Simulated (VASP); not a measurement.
# CeSb (P4/mmm) in VASP: further runs

Runs on CeSb. Level: PBEsol. Tasks: single point.

All numbers are computed with VASP 6.6.1; they aren't measurements. Logs are shortened: lines on timing, memory, paths and dates and some standing lists are left out, and cuts for length are marked.

## Step 1: The crystal as given

Symmetry: P4/mmm, No. 123, tetragonal system. The conventional cell has a = 4.072 Å, b = 4.072 Å, c = 3.379 Å, α = 90.00°, β = 90.00°, γ = 90.00°. Around Ce (site symmetry 4/mmm) lie 8 Sb at 3.34 Å and 2 Ce at 3.38 Å. Sb (site symmetry 4/mmm) has 8 Ce at 3.34 Å and 2 Sb at 3.38 Å as nearest neighbours.

The cell comes from a database or a generator and needn't be the stable form of this composition.

## Step 2: Single point, PBEsol, collinear spin, ferromagnetic start

Input file INCAR:

```
SYSTEM = CeSb
PREC = Accurate
ENCUT = 900
EDIFF = 1E-8
ISMEAR = 1
SIGMA = 0.1
LREAL = .FALSE.
LASPH = .TRUE.
NELM = 100
ALGO = Normal
ISIF = 2
LWAVE = .FALSE.
LCHARG = .FALSE.
ISPIN = 2
MAGMOM = 1 0
LORBIT = 11
LMAXMIX = 6
GGA = PS
ADDGRID = .FALSE.
```

Input file KPOINTS:

```
Automatic mesh
0
G
  16 16 19
  0 0 0
```

Input file POSCAR:

```
CeSb
1.0
    4.0718710000      0.0000000000      0.0000000000
    0.0000000000      4.0718710000      0.0000000000
    0.0000000000      0.0000000000      3.3792510000
Ce Sb
1 1
Direct
    0.0000000000      0.0000000000      0.0000000000
    0.5000000000      0.5000000000      0.5000000000
```

Potentials or basis: VASP PAW PBE potentials, release 64 (Ce, Sb).

Run with:

```
> cat potpaw_PBE.64/Ce/POTCAR potpaw_PBE.64/Sb/POTCAR > POTCAR
> mpirun -np 1 vasp_std > vasp.out
```

OUTCAR:

```text
SYSTEM = CeSb
   PREC = Accurate
   ENCUT = 900
   EDIFF = 1E-8
   ISMEAR = 1
   LREAL = .FALSE.
   LASPH = .TRUE.
   NELM = 100
   ISIF = 2
   ISPIN = 2
   LORBIT = 11
   GGA = PS

 ion  position               nearest neighbor table
   1  0.000  0.000  0.000-   2 3.34   2 3.34   2 3.34   2 3.34   2 3.34   2 3.34   2 3.34   2 3.34

   2  0.500  0.500  0.500-   1 3.34   1 3.34   1 3.34   1 3.34   1 3.34   1 3.34   1 3.34   1 3.34

  LATTYP: Found a simple tetragonal cell.
 ALAT       =     4.0718710000
 C/A-ratio  =     0.8299012911

  Lattice vectors:

 A1 = (   4.0718710000,   0.0000000000,   0.0000000000)
 A2 = (   0.0000000000,   4.0718710000,   0.0000000000)
 A3 = (   0.0000000000,   0.0000000000,   3.3792510000)

Analysis of symmetry for initial positions (statically):
=====================================================================
 Subroutine PRICEL returns:
 Original cell was already a primitive cell.

 Routine SETGRP: Setting up the symmetry group for a
 simple tetragonal supercell.

 Subroutine GETGRP returns: Found 16 space group operations
 (whereof 16 operations were pure point group operations)
 out of a pool of 16 trial point group operations.

The static configuration has the point symmetry D_4h.

Analysis of symmetry for dynamics (positions and initial velocities):
=====================================================================
 Subroutine PRICEL returns:
 Original cell was already a primitive cell.

 Routine SETGRP: Setting up the symmetry group for a
 simple tetragonal supercell.

 Subroutine GETGRP returns: Found 16 space group operations
 (whereof 16 operations were pure point group operations)
 out of a pool of 16 trial point group operations.

The dynamic configuration has the point symmetry D_4h.

Analysis of structural, dynamic, and magnetic symmetry:
=====================================================================
 Subroutine PRICEL returns:
 Original cell was already a primitive cell.

 Routine SETGRP: Setting up the symmetry group for a
 simple tetragonal supercell.

 Subroutine GETGRP returns: Found 16 space group operations
 (whereof 16 operations were pure point group operations)
 out of a pool of 16 trial point group operations.

The overall configuration has the point symmetry D_4h.

 Subroutine INISYM returns: Found 16 space group operations
 (whereof 16 operations are pure point group operations),
 and found     1 'primitive' translations

[... 139 lines left out ...]
  ---------------------------------------------------
  free energy    TOTEN  =       -12.79791182 eV

  energy without entropy =      -12.79462377  energy(sigma->0) =      -12.79681581

 E-fermi :   8.4459     XC(G=0): -10.6100

 val. band max:        8.4456549803   @ k =   0.4375   0.3750   0.1579
 cond. band min:       8.4461042272   @ k =   0.5000   0.0625   0.3684
 fundamental gap:      0.0004492468
 Fermi energy:         8.4458820687

 spin component 1

 k-point     1 :       0.0000    0.0000    0.0000
  band No.  band energies     occupation
      1     -26.5108      1.00000
      2      -9.2232      1.00000
      3      -9.2232      1.00000
      4      -8.5209      1.00000
      5      -2.1621      1.00000
      6       7.0751      1.00000
      7       7.3038      1.00000
      8       7.4914      1.00000
      9       7.4914      1.00000
     10       8.5235      0.01633
     11       8.5235      0.01633
     12       8.7543     -0.00006
     13       8.7657     -0.00003
[... 356 lines left out ...]
      2      -9.6685      1.00000
      3      -9.2248      1.00000
      4      -8.4854      1.00000
      5      -0.8876      1.00000
      6       3.8873      1.00000
      7       6.2106      1.00000
      8       7.8193      1.00000
      9       8.3677      0.98520
     10       8.4427      0.52656
     11       8.5145      0.04492
     12       8.6858     -0.00180
     13       8.7561     -0.00005

 [... further k-points ...]

 spin component 2

 k-point     1 :       0.0000    0.0000    0.0000
  band No.  band energies     occupation
      1     -26.1103      1.00000
      2      -8.9003      1.00000
      3      -8.9003      1.00000
      4      -8.1529      1.00000
      5      -2.1531      1.00000
      6       7.3577      1.00000
      7       7.6653      1.00000
      8       7.6833      1.00000
      9       7.6833      1.00000
     10       9.0352     -0.00000
     11       9.0352     -0.00000
     12       9.0998     -0.00000
     13       9.1752     -0.00000
[... 356 lines left out ...]
      2      -9.3582      1.00000
      3      -8.8998      1.00000
      4      -8.1158      1.00000
      5      -0.8856      1.00000
      6       4.0000      1.00000
      7       6.2580      1.00000
      8       8.2118      1.00229
      9       8.8816     -0.00000
     10       9.0782     -0.00000
     11       9.1009     -0.00000
     12       9.1154     -0.00000
     13       9.2279     -0.00000

 [... further k-points ...]
[... 5 lines left out ...]
  --------------------------------------------------------------------------------------
  -------------------------------------------------------------------------------------
  Total       -1.0772886     -1.0772886     -1.2304670      0.0000000      0.0000000      0.0000000
  in kB      -30.8059201    -30.8059201    -35.1861775      0.0000000      0.0000000      0.0000000
  external PRESSURE =     -32.2660059 kB  Pullay stress =       0.0000000 kB

 VOLUME and BASIS-vectors are now :
 -----------------------------------------------------------------------------
  energy-cutoff  :      900.00
  volume of cell :       56.03
      direct lattice vectors                 reciprocal lattice vectors
     4.071871000  0.000000000  0.000000000     0.245587348  0.000000000  0.000000000
     0.000000000  4.071871000  0.000000000     0.000000000  0.245587348  0.000000000
     0.000000000  0.000000000  3.379251000     0.000000000  0.000000000  0.295923564

 POSITION                                       TOTAL-FORCE (eV/Angst)
 -----------------------------------------------------------------------------------
      0.00000      0.00000      0.00000         0.000000      0.000000      0.000000
      2.03594      2.03594      1.68963         0.000000      0.000000      0.000000
 -----------------------------------------------------------------------------------
    total drift:                               -0.000000     -0.000000     -0.000000

  FREE ENERGIE OF THE ION-ELECTRON SYSTEM (eV)
  ---------------------------------------------------
  free  energy   TOTEN  =       -12.7979118230 eV

  energy  without entropy=      -12.7946237724  energy(sigma->0) =      -12.79681581

 total charge

# of ion       s       p       d       f       tot
--------------------------------------------------
    1        2.032   5.650   0.900   1.062   9.644
    2        1.140   1.319   0.026   0.000   2.485
--------------------------------------------------
tot          3.172   6.969   0.926   1.062  12.130

 magnetization (x)

# of ion       s       p       d       f       tot
--------------------------------------------------
    1        0.005  -0.003   0.100   0.736   0.838
    2       -0.005  -0.030   0.003   0.000  -0.032
--------------------------------------------------
tot          0.000  -0.032   0.103   0.736   0.806
```

stdout:

```text
POSCAR found type information on POSCAR CeSb
 POSCAR found :  2 types and       2 ions
 scaLAPACK will be used
 -----------------------------------------------------------------------------
[... 22 lines left out ...]
|     a few unoccupied bands to accelerate the convergence of                 |
|     molecular-dynamics runs (even for insulators or semiconductors),        |
|     since the presence of unoccupied bands improves wavefunction            |
|     prediction and helps to suppress 'band-crossings'.                      |
|                                                                             |
 -----------------------------------------------------------------------------
```

It took 28 min on 1 thread of Intel Xeon Platinum 8259CL at 2.50GHz (Skylake/Cascade Lake), shared host; peak memory 1.5 GiB.

What came out:

| Property | Result |
| --- | --- |
| Free energy | -12.7979 eV |
| Pressure | -3.2 GPa |
| Band gap on the k mesh | none (metal or under the smearing width) |
| Net moment | 0.94 μB per cell |
| Site moments | Ce +0.84; Sb -0.03 μB |
| Valence electrons inside the program's atomic spheres | Ce 9.64; Sb 2.48 |

Levels at points of the mesh, in eV from the Fermi level:
Spin up:
```tsv
k point	band 7	band 8	band 9	band 10	band 11	band 12
(0.00, 0.00, 0.00)	-1.14	-0.95	-0.95	0.08	0.08	0.31
(0.50, 0.00, 0.00)	-2.13	-0.69	-0.10	0.02	0.02	0.30
(0.50, 0.50, 0.00)	-2.61	-0.95	-0.04	-0.04	0.08	0.27
```
Spin down:
| k point | band 5 | band 6 | band 7 | band 8 | band 9 | band 10 | band 11 | band 12 |
| --- | --- | --- | --- | --- | --- | --- | --- | --- |
| (0.00, 0.00, 0.00) | -10.60 | -1.09 | -0.78 | -0.76 | -0.76 | 0.59 | 0.59 | 0.65 |
| (0.50, 0.00, 0.00) | -9.25 | -4.69 | -2.09 | -0.29 | 0.36 | 0.65 | 0.67 | 0.75 |
| (0.50, 0.50, 0.00) | -9.78 | -2.54 | -2.54 | -0.58 | 0.48 | 0.67 | 0.67 | 0.71 |

Caveat: the magnetic or orbital state may not be the lowest; the PAW data sets were made with another functional, which shifts forces and pressure a little; spin-orbit coupling is left out, which moves the levels of the heavy elements; without U or exact exchange the f levels are misplaced, which can shift volumes. The state reached can hang on the start; a lower one may exist.

## Step 3: Single point, PBEsol, collinear spin, ferromagnetic start

Changes to INCAR since step 2:

```diff
@@ -2,6 +2,6 @@
 PREC = Accurate
-ENCUT = 900
-EDIFF = 1E-8
+ENCUT = 220
+EDIFF = 1E-6
 ISMEAR = 1
-SIGMA = 0.1
+SIGMA = 0.15
 LREAL = .FALSE.
```

Input file KPOINTS:

```
Automatic mesh
0
G
  5 5 6
  0 0 0
```

POSCAR is that of step 2.

Potentials or basis: VASP PAW PBE potentials, release 64 (Ce, Sb).

Run with:

```
> cat potpaw_PBE.64/Ce/POTCAR potpaw_PBE.64/Sb/POTCAR > POTCAR
> mpirun -np 1 vasp_std > vasp.out
```

It took 29 s on 1 thread of Intel Xeon Platinum 8259CL at 2.50GHz (Skylake/Cascade Lake), shared host; peak memory 0.14 GiB.

The run converged, but a check on its numbers failed (symmetry, net force, bounds or a known fault of this set-up), so they aren't taken as properties of the crystal.

Caveat: the cutoff lies under the usual one of these potentials, so the numbers hold a large basis-set error; the magnetic or orbital state may not be the lowest; the PAW data sets were made with another functional, which shifts forces and pressure a little; spin-orbit coupling is left out, which moves the levels of the heavy elements; without U or exact exchange the f levels are misplaced, which can shift volumes.

## Step 4: Single point, PBEsol, collinear spin, ferromagnetic start

Changes to INCAR since step 3:

```diff
@@ -2,3 +2,3 @@
 PREC = Accurate
-ENCUT = 220
+ENCUT = 340
 EDIFF = 1E-6
```

KPOINTS is that of step 3.

POSCAR is that of step 3.

Potentials or basis: VASP PAW PBE potentials, release 64 (Ce, Sb).

Run with:

```
> cat potpaw_PBE.64/Ce/POTCAR potpaw_PBE.64/Sb/POTCAR > POTCAR
> mpirun -np 1 vasp_std > vasp.out
```

OUTCAR:

```text
SYSTEM = CeSb
   PREC = Accurate
   ENCUT = 340
   EDIFF = 1E-6
   ISMEAR = 1
   LREAL = .FALSE.
   LASPH = .TRUE.
   NELM = 100
   ISIF = 2
   ISPIN = 2
   LORBIT = 11
   GGA = PS

 Found     24 irreducible k-points:

 Following reciprocal coordinates:
            Coordinates               Weight
  0.000000  0.000000  0.000000      1.000000
  0.200000  0.000000  0.000000      4.000000
  0.400000  0.000000  0.000000      4.000000
  0.200000  0.200000  0.000000      4.000000
  0.400000  0.200000  0.000000      8.000000
  0.400000  0.400000  0.000000      4.000000
   k-points           NKPTS =     24   k-points in BZ     NKDIM =     24   number of bands    NBANDS=     13
   number of dos      NEDOS =    301   number of ions     NIONS =      2
   total plane-waves  NPLWV =  11520
   dimension x,y,z NGX =    24 NGY =   24 NGZ =   20
   dimension x,y,z NGXF=    48 NGYF=   48 NGZF=   40
   ions per type =               1   1
   NGX,Y,Z   is equivalent  to a cutoff of   9.80,  9.80,  9.84 a.u.
   NGXF,Y,Z  is equivalent  to a cutoff of  19.60, 19.60, 19.68 a.u.
 SYSTEM =  CeSb
   PREC   = accura    normal or accurate (medium, high low for compatibility)
[... 253 lines left out ...]
      6       5.4134      1.00000
      7       5.9308      1.00000
      8       8.1747      1.02458
      9       8.8817     -0.00004
     10       8.9338     -0.00000
     11       8.9645     -0.00000
     12       9.0684     -0.00000
     13       9.1071     -0.00000

 [... further k-points ...]
[... 5 lines left out ...]
  --------------------------------------------------------------------------------------
  -------------------------------------------------------------------------------------
  Total       -1.3471219     -1.3471219     -0.7413150      0.0000000      0.0000000      0.0000000
  in kB      -38.5220153    -38.5220153    -21.1984896      0.0000000      0.0000000      0.0000000
  external PRESSURE =     -32.7475067 kB  Pullay stress =       0.0000000 kB

 VOLUME and BASIS-vectors are now :
 -----------------------------------------------------------------------------
  energy-cutoff  :      340.00
  volume of cell :       56.03
      direct lattice vectors                 reciprocal lattice vectors
     4.071871000  0.000000000  0.000000000     0.245587348  0.000000000  0.000000000
     0.000000000  4.071871000  0.000000000     0.000000000  0.245587348  0.000000000
     0.000000000  0.000000000  3.379251000     0.000000000  0.000000000  0.295923564

 POSITION                                       TOTAL-FORCE (eV/Angst)
 -----------------------------------------------------------------------------------
      0.00000      0.00000      0.00000         0.000000      0.000000      0.000000
      2.03594      2.03594      1.68963         0.000000      0.000000      0.000000
 -----------------------------------------------------------------------------------
    total drift:                               -0.000000     -0.000000     -0.000000

  FREE ENERGIE OF THE ION-ELECTRON SYSTEM (eV)
  ---------------------------------------------------
  free  energy   TOTEN  =       -12.8117408625 eV

  energy  without entropy=      -12.8047300301  energy(sigma->0) =      -12.80940392

 total charge

# of ion       s       p       d       f       tot
--------------------------------------------------
    1        2.000   5.657   0.902   1.054   9.613
    2        1.139   1.324   0.026   0.000   2.489
--------------------------------------------------
tot          3.138   6.982   0.928   1.054  12.102

 magnetization (x)

# of ion       s       p       d       f       tot
--------------------------------------------------
    1        0.006  -0.002   0.108   0.674   0.786
    2       -0.005  -0.037   0.002   0.000  -0.040
--------------------------------------------------
tot          0.001  -0.039   0.110   0.674   0.746
```

OSZICAR:

```text
N       E                     dE             d eps       ncg     rms          rms(c)
DAV:   1     0.117255736318E+03    0.11726E+03   -0.51364E+03  1248   0.102E+03
DAV:   2    -0.200635414702E+01   -0.11926E+03   -0.11493E+03  1696   0.201E+02
DAV:   3    -0.117868940626E+02   -0.97805E+01   -0.95578E+01  1349   0.780E+01
[... 33 lines left out ...]
DAV:  37    -0.128115447533E+02   -0.10138E-03   -0.61126E-04  2030   0.108E-01    0.377E-02
DAV:  38    -0.128116344555E+02   -0.89702E-04   -0.35284E-04  2078   0.780E-02    0.315E-02
DAV:  39    -0.128117044789E+02   -0.70023E-04   -0.13189E-04  2025   0.483E-02    0.267E-02
DAV:  40    -0.128117405148E+02   -0.36036E-04   -0.35605E-05  1904   0.249E-02    0.235E-02
DAV:  41    -0.128117408625E+02   -0.34763E-06   -0.61437E-07  1159   0.953E-03
   1 F= -.12811741E+02 E0= -.12809404E+02  d E =-.701083E-02  mag=     0.8650
```

Run time: 60 s. Hardware: 1 thread of Intel Xeon Platinum 8259CL at 2.50GHz (Skylake/Cascade Lake), shared host; peak memory 0.16 GiB.

The run converged, but some of its settings lie outside the range that counts as converged, so its numbers aren't taken as properties of the crystal.

What came out:

```
Free energy                                           : -12.8117 eV
Pressure                                              : -3.3 GPa
Band gap on the k mesh                                : none (metal or under the smearing width)
Net moment                                            : 0.86 μB per cell
Site moments                                          : Ce +0.79; Sb -0.04 μB
Valence electrons inside the program's atomic spheres : Ce 9.61; Sb 2.49
```

Caveat: the cutoff is under 1.25 times the usual one of these potentials, so pressure, stress and relaxed cells hold a basis-set (Pulay) error; the magnetic or orbital state may not be the lowest; the PAW data sets were made with another functional, which shifts forces and pressure a little; spin-orbit coupling is left out, which moves the levels of the heavy elements; without U or exact exchange the f levels are misplaced, which can shift volumes.

## Step 5: Single point, PBEsol, collinear spin, ferromagnetic start

Changes to INCAR since step 4:

```diff
@@ -2,3 +2,3 @@
 PREC = Accurate
-ENCUT = 340
+ENCUT = 400
 EDIFF = 1E-6
```

KPOINTS is that of step 4.

POSCAR is that of step 4.

Run with:

```
> cat potpaw_PBE.64/Ce/POTCAR potpaw_PBE.64/Sb/POTCAR > POTCAR
> mpirun -np 1 vasp_std > vasp.out
```

Run time: 92 s. Hardware: 1 thread of Intel Xeon Platinum 8259CL at 2.50GHz (Skylake/Cascade Lake), shared host; peak memory 0.18 GiB.

These settings aren't checked as converged: the numbers below hold their error.

What came out:

| Quantity | Value |
| --- | --- |
| Free energy | -12.8082 eV |
| Pressure | -3.3 GPa |
| Band gap on the k mesh | none (metal or under the smearing width) |
| Net moment | 0.87 μB per cell |
| Site moments | Ce +0.79; Sb -0.04 μB |
| Valence electrons inside the program's atomic spheres | Ce 9.62; Sb 2.49 |

Caveat: the magnetic or orbital state may not be the lowest; the PAW data sets were made with another functional, which shifts forces and pressure a little; spin-orbit coupling is left out, which moves the levels of the heavy elements; without U or exact exchange the f levels are misplaced, which can shift volumes.

## Step 6: The reference run

An earlier run on the cell as given: functional PBE; potentials or basis VASP PAW PBE potentials, release 64 (Ce, Sb); cutoff 520 eV; k mesh 7 × 7 × 8; occupations fermi-dirac, width 0.05 eV; collinear spin, ferromagnetic start; starting moments [1.0, 0.0] μB.

* Pressure: 0.3 GPa
* Band gap on the k mesh: none (metal or under the smearing width)
* Net moment: 1.07 μB per cell
* Site moments: Ce +0.93; Sb -0.04 μB
* Valence electrons inside the program's atomic spheres: Ce 9.68; Sb 2.49
